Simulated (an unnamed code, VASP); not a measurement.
Two plane-wave programs on PbAu3

The input INCAR:

```
  ALGO = Fast
  EDIFF = 1E-6
  ENCUT = 520
  GGA = PE
  ISIF = 2
  ISMEAR = 0
  LASPH = T
  LCHARG = F
  LREAL = F
  LWAVE = F
  NBANDS = 32
  NELM = 100
  PREC = Accurate
  SIGMA = 0.1
```

File KPOINTS:

```
k-points
0
Gamma
  9 9 9
```

File POSCAR:

```
PbAu3
1.0
    0.0696399200      3.5359669380      3.5359669380
    3.5359669380      0.0696399200      3.5359669380
    3.5359669380      3.5359669380      0.0696399200
Pb Au
1 3
Direct
    0.5180969694      0.5180969694      0.5180969694
    0.7420534462      0.7420534462      0.7420534462
    0.2355325315      0.2355325315      0.2355325315
    0.0043170529      0.0043170529      0.0043170529
```

Input for the unnamed code:

```yaml
crystal:
  lattice:
    - [0.06963992, 3.535966938, 3.535966938]
    - [3.535966938, 0.06963992, 3.535966938]
    - [3.535966938, 3.535966938, 0.06963992]
  atoms:
    - { symbol: Pb, position: [0.5180969694, 0.5180969694, 0.5180969694] }
    - { symbol: Au, position: [0.7420534462, 0.7420534462, 0.7420534462] }
    - { symbol: Au, position: [0.2355325315, 0.2355325315, 0.2355325315] }
    - { symbol: Au, position: [0.0043170529, 0.0043170529, 0.0043170529] }
basis:
  ecutwfc: 420
kpoints:
  mp_grid: { grid: [9, 9, 9] }
hamiltonian:
  xc: pbe
scf:
  occupations: { method: gaussian, width: 0.1 }
output:
  forces: true
  stress: true
  eigenvalues: true
```

Alike in both runs: task single point; functional PBE; k mesh 9 × 9 × 9; occupations gaussian, width 0.1 eV; no spin polarisation.

|  | VASP | unnamed code |
| --- | --- | --- |
| version | VASP 6.6.1 | unnamed code |
| potentials or method | VASP PAW PBE potentials, release 64 (Pb_d, Au) | scalar-relativistic, plane waves, PAW |
| plane-wave cutoff (eV) | 520 | 420 |
| valence electrons in the cell | 47 | 71 |

```tsv
	VASP	unnamed code	unnamed code less VASP
gap on the k mesh at the Fermi level (eV)	none	none	-
pressure (GPa)	0.2	0.3	+0.10
largest component of the traceless stress (GPa)	0.66	0.65	-0.003
rms of the force components (eV/Å)	0.413	0.412	-0.0009
```

Atom by atom the forces differ by 0.002 eV/Å (rms over components). A gap of «none» marks a metal or a gap that the smearing closes. The two sets of potentials don't hold the same shells in valence.

Caveats: forces of over 1 eV/Å show positions far from the minimum, so gaps and moduli don't describe the material at rest. The runs have no spin-orbit coupling, so splittings on Au, Pb are missing.

Run times:

|  | unnamed code | VASP |
| --- | --- | --- |
| wall time | 49 s | not given |
| run on | 1 thread | 1 core |
| processor | not recorded | Intel Xeon 6975P-C (Granite Rapids) |
| launch command | `dft run input.yaml --threads 1 --pin off --max-ram 1331MiB --backend cpu --events-out ev --progress --plain --runs-dir out` | `mpirun -np 1 vasp_std > vasp.out` |

Each time is that of a single run on a host shared with other jobs, which can slow it. A time includes anything else that the run computed. The unnamed code was a development build.
